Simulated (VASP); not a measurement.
# Si15BC15 (a cell with a defect) in VASP: single point with LDA

Aim: the single point of Si15BC15 (a cell with a defect) with LDA.

All numbers are computed with VASP 6.6.1; they aren't measurements. Logs are shortened: lines on timing, memory, paths and dates and some standing lists are left out, and cuts for length are marked.

### Step 1. The cell of the first run

The cell holds a defect, 31 atoms: a = 7.586 Å, b = 7.586 Å, c = 7.586 Å, α = 109.47°, β = 109.47°, γ = 109.47°.

### Step 2. Single point, LDA

INCAR reads:

```
SYSTEM = Si15BC15
PREC     = Accurate       ! precision mode
ENCUT    = 520            ! plane-wave cutoff, eV
EDIFF    = 1E-6           ! SCF threshold, eV
ISMEAR   = -1             ! smearing method
SIGMA    = 0.01           ! smearing width, eV
LREAL    = Auto         
LASPH    = .True.         ! aspherical terms in the spheres
NELM     = 120            ! most SCF steps
ALGO     = Normal         ! electronic algorithm
ISIF     = 2              ! what is computed and relaxed
LWAVE    = .False.        ! write WAVECAR
LCHARG   = .False.        ! write CHGCAR
NELECT   = 124.0        
NBANDS   = 82             ! bands
GGA_COMPAT= .False.
```

KPOINTS reads:

```
Automatic mesh
0
Gamma
  1 1 1
  0.25 0.25 0.25
```

POSCAR reads:

```
Si15BC15
1.0
   -4.3797049987      4.3797049987     -4.3797049987
    4.3797049987      4.3797049987      4.3797049987
    4.3797049987     -4.3797049987     -4.3797049987
Si B C
15 1 15
Direct
    0.0011746395     -0.0310300700      0.7598682809
    0.0019114904      0.2481339157      0.5007249028
    0.0019295702      0.5009385501      0.2480058236
    0.0010425684      0.7607212753     -0.0310254514
    0.2501671464      0.0049243928      0.4936315210
    0.2501558100      0.4939317498      0.0048184582
    0.2497508032      0.7518258148      0.7516570889
    0.4941499895      0.0018090468      0.2504503801
    0.4941682384      0.2506228868      0.0015994970
    0.5002516444      0.5023096007      0.7493901329
    0.5002922664      0.7496316936      0.5021377133
    0.7520979542      0.0042732858      0.0043220475
    0.7514146010      0.2488385122      0.7537575235
    0.7429062810      0.4972396259      0.4970543765
    0.7513945240      0.7538766700      0.2486102601
    0.2998887232      0.3054492618      0.3053187541
    0.0015322854      0.2406616548      0.7581422317
   -0.0048943371      0.4991232304      0.4989955451
    0.0015297588      0.7582682735      0.2406473057
    0.2542579756      0.0025643944      0.7450741709
    0.2532842881      0.2563932196      0.4866732945
    0.2532849524      0.4868558088      0.2562536610
    0.2540974197      0.7454595097      0.0024312668
    0.4996377628     -0.0008034931      0.5005669822
    0.4739722848      0.2478343668      0.2476459191
    0.4995329977      0.5007281015     -0.0010778462
    0.4971060632      0.7497748578      0.7495937372
    0.7456225543      0.0039231898      0.2549524135
    0.7457024131      0.2550437930      0.0037742417
    0.7450073550      0.4951100194      0.7451540495
    0.7449131422      0.7452402876      0.4947257586
```

Potentials or basis: VASP PAW LDA potentials, release 64 (Si, B, C).

Run with:

```console
$ cat potpaw_LDA.64/Si/POTCAR potpaw_LDA.64/B/POTCAR potpaw_LDA.64/C/POTCAR > POTCAR
$ mpirun -np 1 vasp_std > vasp.out
```

OUTCAR:

```text
SYSTEM = Si15BC15
   PREC = Accurate
   ENCUT = 520
   EDIFF = 1E-6
   ISMEAR = -1
   LREAL = Auto
   LASPH = .True.
   NELM = 120
   ISIF = 2
   NELECT = 124.0

 ion  position               nearest neighbor table
   1  0.001  0.969  0.760-  20 1.90  31 1.90  17 2.06   4 2.59   7 2.89  14 2.93   9 3.07  12 3.07
                            11 3.11
   2  0.002  0.248  0.501-  28 1.89  18 1.93  21 1.93  17 1.97   5 3.04  15 3.06  12 3.07  10 3.09
                            13 3.12   7 3.12   6 3.12   3 3.13   8 3.15  14 3.15
   3  0.002  0.501  0.248-  29 1.89  18 1.93  22 1.93  19 1.97   6 3.04  13 3.06  12 3.08  11 3.09
                            15 3.12   7 3.12   5 3.12   2 3.13   9 3.15  14 3.15
   4  0.001  0.761  0.969-  23 1.90  30 1.90  19 2.07   1 2.59   7 2.89  14 2.93  12 3.06   8 3.07
                            10 3.11
   5  0.250  0.005  0.494-  24 1.89  19 1.89  20 1.90  21 1.92   8 3.02   2 3.04  10 3.08  15 3.09
                            13 3.11   3 3.12  11 3.13   9 3.15
   6  0.250  0.494  0.005-  26 1.89  17 1.89  23 1.90  22 1.92   9 3.02   3 3.04  11 3.08  13 3.09
                            15 3.11   2 3.12  10 3.13   8 3.15
   7  0.250  0.752  0.752-  27 1.89  20 1.91  23 1.91  18 1.92   1 2.89   4 2.89   8 3.09   9 3.09
                            10 3.10  11 3.10  12 3.11   3 3.12   2 3.12  14 3.14
   8  0.494  0.002  0.250-  23 1.89  24 1.89  28 1.89  25 1.93   5 3.02   4 3.07  14 3.07   9 3.08
                             7 3.09  13 3.12  11 3.12  12 3.12  15 3.13   2 3.15   6 3.15
   9  0.494  0.251  0.002-  20 1.89  26 1.89  29 1.89  25 1.93   6 3.02   1 3.07  14 3.07   8 3.08
                             7 3.09  15 3.12  10 3.12  12 3.12  13 3.13   3 3.15   5 3.15
  10  0.500  0.502  0.749-  27 1.88  30 1.89  26 1.90  21 1.91  11 3.06  14 3.07   5 3.08   2 3.09
                            15 3.09   7 3.10  12 3.11   4 3.11   9 3.12  13 3.13   6 3.13
  11  0.500  0.750  0.502-  27 1.89  31 1.89  24 1.90  22 1.91  10 3.06  14 3.07   6 3.08   3 3.09
                            13 3.09   7 3.10  12 3.11   1 3.11   8 3.12  15 3.13   5 3.13
  12  0.752  0.004  0.004-  28 1.92  29 1.92  27 1.93   4 3.06  15 3.06  13 3.07   1 3.07   2 3.07
                             3 3.08  10 3.11  11 3.11   7 3.11   8 3.12   9 3.12
  13  0.751  0.249  0.754-  29 1.90  30 1.91  24 1.91  17 1.91   3 3.06  12 3.07   6 3.09  11 3.09
                             5 3.11   8 3.12   2 3.12  10 3.13   9 3.13  14 3.13
  14  0.743  0.497  0.497-  31 1.88  30 1.88  18 1.90  25 1.95   1 2.93   4 2.93  10 3.07  11 3.07
                             8 3.07   9 3.07  15 3.13  13 3.13   7 3.14   3 3.15   2 3.15
  15  0.751  0.754  0.249-  28 1.90  31 1.91  19 1.91  26 1.91   2 3.06  12 3.06   5 3.09  10 3.09
                             6 3.11   9 3.12   3 3.12  11 3.13  14 3.13   8 3.13
  16  0.300  0.305  0.305-  21 1.65  22 1.65  25 1.66
  17  0.002  0.241  0.758-   6 1.89  13 1.91   2 1.97   1 2.06
  18  0.995  0.499  0.499-  14 1.90   7 1.92   2 1.93   3 1.93
  19  0.002  0.758  0.241-   5 1.89  15 1.91   3 1.97   4 2.07
  20  0.254  0.003  0.745-   9 1.89   1 1.90   5 1.90   7 1.91
  21  0.253  0.256  0.487-  16 1.65  10 1.91   5 1.92   2 1.93
  22  0.253  0.487  0.256-  16 1.65  11 1.91   6 1.92   3 1.93
  23  0.254  0.745  0.002-   8 1.89   4 1.90   6 1.90   7 1.91
  24  0.500  0.999  0.501-   8 1.89   5 1.89  11 1.90  13 1.91
  25  0.474  0.248  0.248-  16 1.66   8 1.93   9 1.93  14 1.95
  26  0.500  0.501  0.999-   6 1.89   9 1.89  10 1.90  15 1.91
  27  0.497  0.750  0.750-  10 1.88  11 1.89   7 1.89  12 1.93
  28  0.746  0.004  0.255-   2 1.89   8 1.89  15 1.90  12 1.92
  29  0.746  0.255  0.004-   3 1.89   9 1.89  13 1.90  12 1.92
  30  0.745  0.495  0.745-  14 1.88  10 1.89   4 1.90  13 1.91
  31  0.745  0.745  0.495-  14 1.88  11 1.89   1 1.90  15 1.91

  LATTYP: Found a body centered cubic cell.
 ALAT       =     8.7594099974

  Lattice vectors:

 A1 = (  -4.3797049987,   4.3797049987,  -4.3797049987)
 A2 = (   4.3797049987,   4.3797049987,   4.3797049987)
 A3 = (   4.3797049987,  -4.3797049987,  -4.3797049987)

Analysis of symmetry for initial positions (statically):
=====================================================================
 Subroutine PRICEL returns:
 Original cell was already a primitive cell.

 Routine SETGRP: Setting up the symmetry group for a
 body centered cubic supercell.

 Subroutine GETGRP returns: Found  1 space group operations
 (whereof  1 operations were pure point group operations)
 out of a pool of 48 trial point group operations.

The static configuration has the point symmetry C_1 .

Analysis of symmetry for dynamics (positions and initial velocities):
=====================================================================
 Subroutine PRICEL returns:
 Original cell was already a primitive cell.

 Routine SETGRP: Setting up the symmetry group for a
 body centered cubic supercell.

 Subroutine GETGRP returns: Found  1 space group operations
 (whereof  1 operations were pure point group operations)
 out of a pool of 48 trial point group operations.

The dynamic configuration has the point symmetry C_1 .

 Subroutine INISYM returns: Found  1 space group operations
[... 95 lines left out ...]
     0.000000000  0.114162940 -0.114162940     1.000000000  0.000000000  0.000000000
     0.114162940  0.114162940  0.000000000     0.000000000  1.000000000  0.000000000
     0.114162940  0.000000000 -0.114162940     0.000000000  0.000000000  1.000000000

  Length of vectors
     0.161450778  0.161450778  0.161450778

  Shift w.r.t. Gamma in fractional coordinates (k-lattice)
     0.250000000  0.250000000  0.250000000

 Subroutine IBZKPT returns following result:
 ===========================================

 Found      1 irreducible k-points:

 Following reciprocal coordinates:
            Coordinates               Weight
  0.250000  0.250000  0.250000      2.000000
   k-points           NKPTS =      1   k-points in BZ     NKDIM =      1   number of bands    NBANDS=     82
   number of dos      NEDOS =    301   number of ions     NIONS =     31
   total plane-waves  NPLWV = 175616
   dimension x,y,z NGX =    56 NGY =   56 NGZ =   56
   dimension x,y,z NGXF=   112 NGYF=  112 NGZF=  112
   ions per type =              15   1  15
   NGX,Y,Z   is equivalent  to a cutoff of  12.27, 12.27, 12.27 a.u.
   NGXF,Y,Z  is equivalent  to a cutoff of  24.55, 24.55, 24.55 a.u.
 SYSTEM =  Si15BC15
   PREC   = accura    normal or accurate (medium, high low for compatibility)
   ISTART =      0    job   : 0-new  1-cont  2-samecut
   ICHARG =      2    charge: 1-file 2-atom 10-const
   ISPIN  =      1    spin polarized calculation?
   LNONCOLLINEAR =      F non collinear calculations
   LSORBIT =      F    spin-orbit coupling
   LASPH  =      T    aspherical Exc in radial PAW
   ENCUT  =  520.0 eV  38.22 Ry    6.18 a.u.  14.10 14.10 14.10*2*pi/ulx,y,z
   NELM   =    120;   NELMIN=  2; NELMDL= -5     # of ELM steps
   EDIFF  = 0.1E-05   stopping-criterion for ELM
   LREAL  =      T    real-space projection
   EDIFFG = 0.1E-04   stopping-criterion for IOM
   NSW    =      0    number of steps for IOM
   IBRION =     -1    ionic relax: 0-MD 1-quasi-New 2-CG
   NFREE  =      0    steps in history (QN), initial steepest desc. (CG)
   ISIF   =      2    stress and relaxation
   ISYM   =      2    0-nonsym 1-usesym 2-fastsym
   POTIM  = 0.5000    time-step for ionic-motion
   TEBEG  =    0.0;   TEEND  =   0.0 temperature during run
   PSTRESS=    0.0 pullay stress
   NELECT =     124.0000    total number of electrons
   NUPDOWN=      -1.0000    fix difference up-down
   EMIN   =  10.00;   EMAX   =-10.00  energy-range for DOS
   EFERMI =   0.00;   METHOD = LEGACY
   ISMEAR =    -1;   SIGMA  =   0.01  broadening in eV -4-tet -1-fermi 0-gaus
   EFERMI_NEDOS =   21; number of points for ismear=-14 and -15
   IALGO  =     38    algorithm
   IMIX   =      4    mixing-type and parameters
     AMIX     =   0.40;   BMIX     =  1.00
     AMIX_MAG =   1.60;   BMIX_MAG =  1.00
  volume/ion in A,a.u.               =      10.84        73.15
  Fermi-wavevector in a.u.,A,eV,Ry     =   1.174223  2.218959 18.759704  1.378799
  Thomas-Fermi vector in A             =   2.310623
   LORBIT       =      0    0 simple, 1 ext, 2 COOP (PROOUT), +10 PAW based schemes
   GGA     = CA    functional components
   LHFCALC =     F    Hartree Fock is set to
   AEXX    =    0.0000 exact exchange contribution
   IVDW    =     0    specifies the selected vdW correction
   LEPSILON=     F    determine dielectric tensor
   LRPA    =     F    only Hartree local field effects (RPA)
 non-spin polarized calculation
  energy-cutoff  :      520.00
  volume of cell :      336.04
 maximum number of plane-waves:      9024
 NGX is ok and might be reduce to    56
   NGX = 29   NGY = 29   NGZ = 29

 number of electron     123.9999998 magnetization

 Free energy of the ion-electron system (eV)
  ---------------------------------------------------
  ext. energy  EPLUGINS =         0.00000000
  ---------------------------------------------------
  free energy    TOTEN  =      -241.74561551 eV

  energy without entropy =     -241.74561551  energy(sigma->0) =     -241.74561551

 E-fermi :   9.4744     XC(G=0): -11.3509

 val. band max:        9.1699982060   @ k =   0.2500   0.2500   0.2500
 cond. band min:       9.9208926525   @ k =   0.2500   0.2500   0.2500
 fundamental gap:      0.7508944465
 Fermi energy:         9.4743782586

 k-point     1 :       0.2500    0.2500    0.2500
  band No.  band energies     occupation
      1      -6.6734      2.00000
      2      -6.5654      2.00000
      3      -6.5136      2.00000
      4      -6.0826      2.00000
      5      -3.9827      2.00000
      6      -3.9395      2.00000
[... 66 lines left out ...]
     73      11.5783      0.00000
     74      11.6010      0.00000
 [bands above 74 left out]

------------------------ aborting loop because EDIFF is reached ----------------------------------------

  FORCE on cell =-STRESS in cart. coord.  units (eV):
  Direction    XX          YY          ZZ          XY          YZ          ZX
  --------------------------------------------------------------------------------------
  -------------------------------------------------------------------------------------
  Total       -5.3184677    -13.2214728    -13.2638758      1.1489115    -11.0528755     -1.3773163
  in kB      -25.3572727    -63.0370455    -63.2392137      5.4777546    -52.6976552     -6.5667381
  external PRESSURE =     -50.5445106 kB  Pullay stress =       0.0000000 kB

 VOLUME and BASIS-vectors are now :
 -----------------------------------------------------------------------------
  energy-cutoff  :      520.00
  volume of cell :      336.04
      direct lattice vectors                 reciprocal lattice vectors
    -4.379704999  4.379704999 -4.379704999     0.000000000  0.114162940 -0.114162940
     4.379704999  4.379704999  4.379704999     0.114162940  0.114162940  0.000000000
     4.379704999 -4.379704999 -4.379704999     0.114162940  0.000000000 -0.114162940

 POSITION                                       TOTAL-FORCE (eV/Angst)
 -----------------------------------------------------------------------------------
      7.56666      0.92095      0.91066        -0.113266      0.127540      0.121896
      3.27141     -1.09790     -1.11465        -0.019742     -0.005693      0.012774
      3.27170      1.11622      1.09932        -0.023830     -0.017367      0.002449
      7.57099     -0.90752     -0.91665        -0.122380     -0.130074     -0.120992
      1.08787     -1.04473     -3.23605        -0.007307      0.012467     -0.002076
      1.08877      3.23778      1.04656        -0.012647     -0.005580     -0.008029
[... 23 lines left out ...]
      2.16908      2.16779     -4.35803         0.007161      0.046783      0.026005
      2.16819      4.35968     -2.16532         0.001356     -0.024456     -0.049003
 -----------------------------------------------------------------------------------
    total drift:                               -0.017200      0.001833     -0.017080

  FREE ENERGIE OF THE ION-ELECTRON SYSTEM (eV)
  ---------------------------------------------------
  free  energy   TOTEN  =      -241.7456155123 eV

  energy  without entropy=     -241.7456155123  energy(sigma->0) =     -241.74561551
```

It took 75 s on 1 thread of Intel Xeon 8481C, shared host; peak memory 0.32 GiB.

Results:

```yaml
Free_energy: -241.7456 eV
Largest_force: 0.222 eV/Å
```

Forces in eV/Å, atoms in the order of the input:
```
Si  -0.113  0.128  0.122
Si  -0.020 -0.006  0.013
Si  -0.024 -0.017  0.002
Si  -0.122 -0.130 -0.121
Si  -0.007  0.012 -0.002
Si  -0.013 -0.006 -0.008
Si  -0.045  0.034 -0.032
Si  -0.004 -0.009 -0.017
Si  -0.005  0.014  0.010
Si  -0.010 -0.002  0.005
Si  -0.010 -0.010  0.002
Si   0.133 -0.126  0.125
Si   0.012 -0.001  0.013
Si   0.010 -0.020  0.018
Si   0.015 -0.014  0.006
B    0.017  0.031 -0.024
C    0.054  0.032  0.024
C    0.014  0.012 -0.009
C    0.053 -0.018 -0.026
C    0.003 -0.042 -0.031
C    0.027  0.019 -0.041
C    0.030  0.041 -0.020
C    0.002  0.031  0.045
C    0.005 -0.016  0.007
C    0.025  0.030 -0.033
C    0.005 -0.003  0.013
C   -0.013  0.004 -0.007
C   -0.013  0.003 -0.005
C   -0.015  0.006 -0.006
C    0.007  0.047  0.026
C    0.001 -0.024 -0.049
```

Levels at points of the mesh, in eV from the Fermi level:
```tsv
k point	band 59	band 60	band 61	band 62	band 63	band 64	band 65	band 66
(0.25, 0.25, 0.25)	-2.56	-2.52	-2.50	-0.30	0.45	0.66	1.19	1.48
```

Caveat: the k points lie up to 1.01 Å⁻¹ apart, too coarse for converged energies, forces and pressures; the cell carries a net charge on a neutralising background, which shifts energy and pressure; the cell is charged against a uniform background, so pressure and absolute levels hang on convention.
